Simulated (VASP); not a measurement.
# B16P15 (a cell with a defect) in VASP: a series of runs, part 2 of 2

VASP 6.6.1. Earlier steps stand in the parts before.

## (4) Single point, PBE

The input, INCAR:

```
SYSTEM = B16P15
PREC     = Accurate       ! precision mode
ENCUT    = 420            ! plane-wave cutoff, eV
EDIFF    = 1E-6           ! SCF threshold, eV
ISMEAR   = -1             ! smearing method
SIGMA    = 0.01           ! smearing width, eV
LREAL    = Auto         
LASPH    = .True.         ! aspherical terms in the spheres
NELM     = 120            ! most SCF steps
ALGO     = Normal         ! electronic algorithm
ISIF     = 2              ! what is computed and relaxed
LWAVE    = .False.        ! write WAVECAR
LCHARG   = .False.        ! write CHGCAR
GGA      = PE             ! functional
NELECT   = 122.0        
NBANDS   = 82             ! bands
GGA_COMPAT= .False.
```

The input, KPOINTS:

```
Automatic mesh
0
Gamma
  1 1 1
  0.25 0.25 0.25
```

The input, POSCAR:

```
B16P15
1.0
   -4.5480984036      4.5480984036     -4.5480984036
    4.5480984036      4.5480984036      4.5480984036
    4.5480984036     -4.5480984036     -4.5480984036
B P
16 15
Direct
    0.0000000000      0.0000000000      0.0000000000
    0.0000000000      0.2500000000      0.7500000000
    0.0000000000      0.5000000000      0.5000000000
    0.0000000000      0.7500000000      0.2500000000
    0.2500000000      0.0000000000      0.7500000000
    0.2500000000      0.2500000000      0.5000000000
    0.2500000000      0.5000000000      0.2500000000
    0.2500000000      0.7500000000      0.0000000000
    0.5000000000      0.0000000000      0.5000000000
    0.5000000000      0.2500000000      0.2500000000
    0.5000000000      0.5000000000      0.0000000000
    0.5000000000      0.7500000000      0.7500000000
    0.7500000000      0.0000000000      0.2500000000
    0.7500000000      0.2500000000      0.0000000000
    0.7500000000      0.5000000000      0.7500000000
    0.7500000000      0.7500000000      0.5000000000
    0.0000000000      0.0000000000      0.7500000000
    0.0000000000      0.2500000000      0.5000000000
    0.0000000000      0.5000000000      0.2500000000
    0.0000000000      0.7500000000      0.0000000000
    0.2500000000      0.0000000000      0.5000000000
    0.2500000000      0.2500000000      0.2500000000
    0.2500000000      0.5000000000      0.0000000000
    0.2500000000      0.7500000000      0.7500000000
    0.5000000000      0.0000000000      0.2500000000
    0.5000000000      0.2500000000      0.0000000000
    0.5000000000      0.7500000000      0.5000000000
    0.7500000000      0.0000000000      0.0000000000
    0.7500000000      0.2500000000      0.7500000000
    0.7500000000      0.5000000000      0.5000000000
    0.7500000000      0.7500000000      0.2500000000
```

Potentials or basis: VASP PAW PBE potentials, release 64 (B, P).

Launch:

```console
> cat potpaw_PBE.64/B/POTCAR potpaw_PBE.64/P/POTCAR > POTCAR
> mpirun -np 1 vasp_std > vasp.out
```

OUTCAR:

```text
SYSTEM = B16P15
   PREC = Accurate
   ENCUT = 420
   EDIFF = 1E-6
   ISMEAR = -1
   LREAL = Auto
   LASPH = .True.
   NELM = 120
   ISIF = 2
   GGA = PE
   NELECT = 122.0

 ion  position               nearest neighbor table
   1  0.000  0.000  0.000-  17 1.97  20 1.97  22 1.97  28 1.97
   2  0.000  0.250  0.750-  17 1.97  18 1.97  23 1.97  29 1.97
   3  0.000  0.500  0.500-  18 1.97  19 1.97  24 1.97  30 1.97
   4  0.000  0.750  0.250-  19 1.97  20 1.97  21 1.97  31 1.97
   5  0.250  0.000  0.750-  17 1.97  21 1.97  24 1.97  26 1.97
   6  0.250  0.250  0.500-  18 1.97  21 1.97  22 1.97
   7  0.250  0.500  0.250-  19 1.97  22 1.97  23 1.97  27 1.97
   8  0.250  0.750  0.000-  20 1.97  23 1.97  24 1.97  25 1.97
   9  0.500  0.000  0.500-  21 1.97  25 1.97  27 1.97  29 1.97
  10  0.500  0.250  0.250-  22 1.97  25 1.97  26 1.97  30 1.97
  11  0.500  0.500  0.000-  23 1.97  26 1.97  31 1.97
  12  0.500  0.750  0.750-  24 1.97  27 1.97  28 1.97
  13  0.750  0.000  0.250-  18 1.97  25 1.97  28 1.97  31 1.97
  14  0.750  0.250  0.000-  19 1.97  26 1.97  28 1.97  29 1.97
  15  0.750  0.500  0.750-  20 1.97  29 1.97  30 1.97
  16  0.750  0.750  0.500-  17 1.97  27 1.97  30 1.97  31 1.97
  17  0.000  0.000  0.750-   1 1.97   2 1.97   5 1.97  16 1.97
  18  0.000  0.250  0.500-   2 1.97   3 1.97   6 1.97  13 1.97
  19  0.000  0.500  0.250-   3 1.97   4 1.97   7 1.97  14 1.97
  20  0.000  0.750  0.000-   1 1.97   4 1.97   8 1.97  15 1.97
  21  0.250  0.000  0.500-   4 1.97   5 1.97   6 1.97   9 1.97
[... 8 lines left out ...]
  30  0.750  0.500  0.500-   3 1.97  10 1.97  15 1.97  16 1.97
  31  0.750  0.750  0.250-   4 1.97  11 1.97  13 1.97  16 1.97

  LATTYP: Found a body centered cubic cell.
 ALAT       =     9.0961968072

  Lattice vectors:

 A1 = (  -4.5480984036,   4.5480984036,  -4.5480984036)
 A2 = (   4.5480984036,   4.5480984036,   4.5480984036)
 A3 = (   4.5480984036,  -4.5480984036,  -4.5480984036)

Analysis of symmetry for initial positions (statically):
=====================================================================
 Subroutine PRICEL returns:
 Original cell was already a primitive cell.
[... 183 lines left out ...]
   GGA     = PE    functional components
   LHFCALC =     F    Hartree Fock is set to
   AEXX    =    0.0000 exact exchange contribution
   IVDW    =     0    specifies the selected vdW correction
   LEPSILON=     F    determine dielectric tensor
   LRPA    =     F    only Hartree local field effects (RPA)
 non-spin polarized calculation
  energy-cutoff  :      420.00
  volume of cell :      376.31
 maximum number of plane-waves:      7416
 NGX is ok and might be reduce to    54
   NGX = 27   NGY = 27   NGZ = 27

 number of electron     121.9999987 magnetization

 Free energy of the ion-electron system (eV)
  ---------------------------------------------------
  ext. energy  EPLUGINS =         0.00000000
  ---------------------------------------------------
  free energy    TOTEN  =      -201.86742179 eV

  energy without entropy =     -201.86742179  energy(sigma->0) =     -201.86742179

 E-fermi :   6.0522     XC(G=0): -10.6512

 val. band max:        5.7709646012   @ k =   0.2500   0.2500   0.2500
 cond. band min:       8.0261166911   @ k =   0.2500   0.2500   0.2500
 fundamental gap:      2.2551520899
 Fermi energy:         6.0521847432

 k-point     1 :       0.2500    0.2500    0.2500
  band No.  band energies     occupation
      1      -7.3999      2.00000
      2      -7.3999      2.00000
      3      -7.3999      2.00000
      4      -6.9401      2.00000
      5      -4.8295      2.00000
      6      -4.8295      2.00000
[... 65 lines left out ...]
     72       9.7310      0.00000
     73       9.8926      0.00000
 [bands above 73 left out]

------------------------ aborting loop because EDIFF is reached ----------------------------------------

  FORCE on cell =-STRESS in cart. coord.  units (eV):
  Direction    XX          YY          ZZ          XY          YZ          ZX
  --------------------------------------------------------------------------------------
  -------------------------------------------------------------------------------------
  Total      -15.6305643    -15.6305643    -15.6305643      0.0000000      0.0000000      0.0000000
  in kB      -66.5481047    -66.5481047    -66.5481047      0.0000000      0.0000000      0.0000000
  external PRESSURE =     -66.5481047 kB  Pullay stress =       0.0000000 kB

 VOLUME and BASIS-vectors are now :
 -----------------------------------------------------------------------------
  energy-cutoff  :      420.00
  volume of cell :      376.31
      direct lattice vectors                 reciprocal lattice vectors
    -4.548098404  4.548098404 -4.548098404     0.000000000  0.109936056 -0.109936056
     4.548098404  4.548098404  4.548098404     0.109936056  0.109936056  0.000000000
     4.548098404 -4.548098404 -4.548098404     0.109936056  0.000000000 -0.109936056

 POSITION                                       TOTAL-FORCE (eV/Angst)
 -----------------------------------------------------------------------------------
      0.00000      0.00000      0.00000        -0.025534     -0.239524      0.025534
      4.54810     -2.27405     -2.27405        -0.025534      0.239524     -0.025534
      4.54810      0.00000      0.00000        -0.025534      0.025534     -0.239524
      4.54810      2.27405      2.27405        -0.025534     -0.025534      0.239524
      2.27405     -2.27405     -4.54810         0.025534      0.239524      0.025534
      2.27405      0.00000     -2.27405        -0.708129     -0.708129      0.708129
[... 23 lines left out ...]
      1.13702      3.41107     -3.41107         0.463632     -0.463632      0.478614
      1.13702      5.68512     -1.13702        -0.463632      0.478614      0.463632
 -----------------------------------------------------------------------------------
    total drift:                               -0.000014     -0.000014      0.000014

  FREE ENERGIE OF THE ION-ELECTRON SYSTEM (eV)
  ---------------------------------------------------
  free  energy   TOTEN  =      -201.8674217873 eV

  energy  without entropy=     -201.8674217873  energy(sigma->0) =     -201.86742179
```

Run time: 88 s. Hardware: 1 thread of Intel Xeon 8259CL, shared host; peak memory 0.38 GiB.

Results:

* Free energy: -201.8674 eV
* Largest force: 1.227 eV/Å

Forces on the atoms (eV/Å):
```
B   -0.026 -0.240  0.026
B   -0.026  0.240 -0.026
B   -0.026  0.026 -0.240
B   -0.026 -0.026  0.240
B    0.026  0.240  0.026
B   -0.708 -0.708  0.708
B    0.026 -0.026 -0.240
B   -0.240  0.026 -0.026
B    0.240  0.026  0.026
B    0.240 -0.026 -0.026
B    0.708 -0.708 -0.708
B    0.708  0.708  0.708
B   -0.240 -0.026  0.026
B    0.026  0.026  0.240
B   -0.708  0.708 -0.708
B    0.026 -0.240 -0.026
P    0.000  0.000  0.000
P    0.479  0.464 -0.464
P    0.000  0.000  0.000
P    0.479 -0.464  0.464
P    0.464  0.464 -0.479
P    0.464  0.479 -0.464
P   -0.464  0.464  0.479
P   -0.464 -0.479 -0.464
P    0.000  0.000  0.000
P   -0.479  0.464  0.464
P   -0.479 -0.464 -0.464
P   -0.464 -0.464 -0.479
P    0.464 -0.479  0.464
P    0.464 -0.464  0.479
P   -0.464  0.479  0.464
```

Caveat: the k points lie up to 0.98 Å⁻¹ apart; the cell carries a net charge on a neutralising background, which shifts energy and pressure; the cell is charged against a uniform background, so pressure and absolute levels hang on convention.
